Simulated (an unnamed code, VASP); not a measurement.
# Al3SiP2HO12: VASP beside the unnamed code, part 2 of 2

Aim: how closely do two programs agree when they are given the same cell, functional and k mesh?  The cell is taken from a series of runs on this material, whose earlier steps may have relaxed or scaled it; both programs get it as it stands.

VASP 6.6.1 and the unnamed code.

So far: Starting point; the unnamed code: relaxation, PBE with D3(BJ).

**3. VASP: single point, PBE with D3(BJ)**

Level of this step: PBE with D3(BJ); plane waves and PAW (P, Si, Al, H, O) (VASP).

The same cell, functional, mesh and smearing now go to VASP, with its own data sets and cutoff.

Lines of VASP's logs that name or quote its potential files are left out.

INCAR

```
SYSTEM = Al3SiP2HO12
PREC = Accurate
ENCUT = 520
EDIFF = 1E-06
NELM = 120
ISMEAR = -1
SIGMA = 0.05
LREAL = Auto
ALGO = Normal
GGA = PE
IVDW = 12
NBANDS = 124
LORBIT = 11
LWAVE = .FALSE.
LCHARG = .FALSE.
ISIF = 2
LASPH = .TRUE.
GGA_COMPAT = .FALSE.
EFERMI = MIDGAP
```

POSCAR

```
Al3SiP2HO12
1.0
    9.0374000000      0.0000000000      0.0000000000
    0.0000000000      9.0374000000      0.0000000000
    0.0000000000      0.0000000000      9.0374000000
P Si Al H O
4 2 6 2 24
Direct
    0.4998070241      0.9986310222      0.7545789718
    0.4992430345      0.9968829531      0.2491489809
    0.7489349813      0.4920339921      0.0002759643
    0.9991680129      0.2542519973      0.4973470246
    0.0070300086      0.7476299599      0.5101699604
    0.2522150176      0.5006330361      0.9976370416
    0.9987449930      0.5012710514      0.7474099852
    0.9985990440      0.5023430411      0.2517100051
    0.4980380419      0.7478609998      0.9965069600
    0.7537690044      0.0031859827      0.5004319826
    0.4996389448      0.2566699493      0.0011819771
    0.2512649656      0.0002529489      0.4979840441
    0.2745989997      0.7192400469      0.0073389470
    0.2199880497      0.7778540288      0.4777760197
    0.3434819749      0.3679880275      0.9971060261
    0.5008399540      0.1364900303      0.8406600350
    0.6609149755      0.3618860513      0.0035949499
    0.4986099985      0.1322499834      0.1559109921
    0.3408690553      0.6374770399      0.0020020139
    0.4977720362      0.8648080200      0.1585039945
    0.6524159603      0.6334499967      0.9984450174
    0.5058190409      0.8642559807      0.8357589572
    0.1368920265      0.8401020205      0.4927490207
    0.3595819594      0.9950349658      0.6569289840
    0.1278959657      0.1549360436      0.5020750437
    0.3668259676      0.0029880275      0.3457430234
    0.8595690132      0.8394840330      0.5000790050
    0.6417199637      0.9997329984      0.3398729723
    0.8668910306      0.1526070551      0.5005699648
    0.6396069666      0.0038539846      0.6539679554
    0.8382749463      0.4966159515      0.1400720340
    0.0014229756      0.6563780512      0.3678260340
    0.1559790426      0.5001040122      0.1396480182
    0.0044910040      0.3444520548      0.3547189457
    0.8469879611      0.4910749773      0.8675769580
    0.9988720207      0.3448789475      0.6395029544
    0.1572620444      0.4947040078      0.8613330161
    0.9963880098      0.6576309558      0.6347240357
```

KPOINTS

```
Automatic mesh
0
Gamma
1 1 1
0 0 0
```

Potentials, in the order of the species: P, Si, Al, H and O (PBE family, release 64).

Started as:

```
$ mpirun -np 4 vasp_gam
```

Numbers of over 12 decimals in the logs are rounded to 6 here.

The log of the run:

```text
[banner, memory and clock lines left out]
running    4 mpi-ranks, on    1 nodes
[...]
LDA part: xc-table for (Slater+PW92), standard interpolation
 POSCAR, INCAR and KPOINTS ok, starting setup
[...]
entering main loop
       N       E                     dE             d eps       ncg     rms          rms(c)
DAV:   1     0.231729775161E+04    0.23173E+04   -0.10215E+05   256   0.144E+03
DAV:   2     0.779517198814E+01   -0.23095E+04   -0.22139E+04   384   0.356E+02
DAV:   3    -0.308771413929E+03   -0.31657E+03   -0.31505E+03   296   0.148E+02
DAV:   4    -0.316795583187E+03   -0.80242E+01   -0.80061E+01   296   0.265E+01
[...]
DAV:  17    -0.268605233756E+03   -0.17860E-04   -0.11600E-05   272   0.143E-02    0.745E-03
DAV:  18    -0.268605236939E+03   -0.31834E-05   -0.18188E-06   208   0.638E-03    0.432E-03
DAV:  19    -0.268605237490E+03   -0.55151E-06   -0.13923E-06   200   0.531E-03
   1 F= -.27189654E+03 E0= -.27189654E+03  d E =-.776800E-13
```

Parts of OUTCAR (step 3):

```text
 Edisp (eV)   -3.29130

  Total      43.75560    66.00607    35.53048    13.05262    -7.46892    -2.95692
  in kB      94.97596   143.27286    77.12250    28.33203   -16.21204    -6.41829
  external pressure =      105.12 kB  Pullay stress =        0.00 kB

 POSITION                                       TOTAL-FORCE (eV/Angst)
 -----------------------------------------------------------------------------------
      4.51696      9.02503      6.81943         1.677977      3.926760     -6.335956
      4.51186      9.00923      2.25166         3.385461      3.085736      2.109456
      6.76843      4.44671      0.00249         3.046158      4.713005      0.694177
      9.02988      2.29778      4.49472        -1.828493      1.425669     -0.025291
      0.06353      6.75663      4.61061       -11.848166      0.395108     -7.392170
      2.27937      4.52442      9.01604        -8.196218     -5.544248      1.798459
      9.02606      4.53019      6.75464         0.872569      0.592617      0.912442
      9.02474      4.53987      2.27480         0.529161      1.587148     -0.613554
      4.50097      6.75872      9.00583         4.010715      1.374974      0.287957
      6.81211      0.02879      4.52260         0.226367     -2.189156     -0.418000
      4.51544      2.31963      0.01068        -0.796497     -0.924684      0.028363
      2.27078      0.00229      4.50048        -0.108649      3.677025      0.634006
      2.48166      6.50006      0.06632        -1.788665      1.089445      0.249276
      1.98812      7.02978      4.31785         1.383654     -1.810407     -0.535045
[...]
-----------------------------------------------------------------------------------
    total drift:                                0.015507     -0.004288     -0.004772

  FREE ENERGIE OF THE ION-ELECTRON SYSTEM (eV)
  ---------------------------------------------------
  free  energy   TOTEN  =      -271.8965359810 eV

  energy  without entropy=     -271.8965359810  energy(sigma->0) =     -271.89653598

[... 3 further parts left out ...]
[key lines of the parts left out:]
E-fermi :   1.0201
```

The run ends at a pressure of 10.51 GPa, with forces up to 15 eV/Å.

**4. Comparison**

Known differences besides the PAW data sets themselves: the cutoff is 420 eV in the unnamed code and 520 eV in VASP (PREC = Accurate, projectors in real space). Total energies have different zeros and are not compared.

Forces on 10 of the 38 atoms, picked by the larger force of the two programs (eV/Å; atoms numbered as in POSCAR):

```tsv
atom	unnamed code x, y, z	VASP x, y, z
P1	1.676, 4.093, -6.531	1.678, 3.927, -6.336
Si5	-11.849, 0.396, -7.499	-11.848, 0.395, -7.392
Si6	-8.276, -5.528, 1.799	-8.196, -5.544, 1.798
O15	6.909, -6.988, 0.136	6.970, -7.013, 0.141
O17	-4.495, -5.951, -0.144	-4.317, -5.616, -0.160
O19	5.835, 9.155, -0.013	5.891, 9.075, -0.028
O20	-0.740, -5.603, -4.175	-0.746, -5.367, -4.044
O22	-0.427, -6.974, 5.258	-0.455, -6.628, 5.094
O23	10.351, 7.877, -0.578	10.264, 7.929, -0.544
O38	0.491, -8.223, 12.357	0.525, -8.218, 12.321
```

The forces differ by 91 meV/Å r.m.s., which is 2.6 % of the r.m.s. force of 3.54 eV/Å (both taken over all components).

**5. Summary of results**

| Quantity | Value |
| --- | --- |
| r.m.s. force difference (single point, PBE with D3(BJ)) | 2.6 % of the r.m.s. force |

In words: The r.m.s. force difference is 2.6 % of the r.m.s. force (single point, PBE with D3(BJ)), within the 3 % picked in this series as the mark of a large difference. 1 further run on this material is not shown. Differences of this kind measure data sets and numerical settings, not the functional's error against experiment.

[Lines on the potential files, build, host, timing and source positions are cut from VASP's logs without a mark.]

[Logs are printed without paths, hosts, clocks, repeated set-up lines and the standing remarks that a program may print on its own settings, such as how far it seeks lower states.]

[Hosts, paths, dates, database ids (printed as entryN), source tags and the programs' standing remarks are cut or masked in the printed files.]
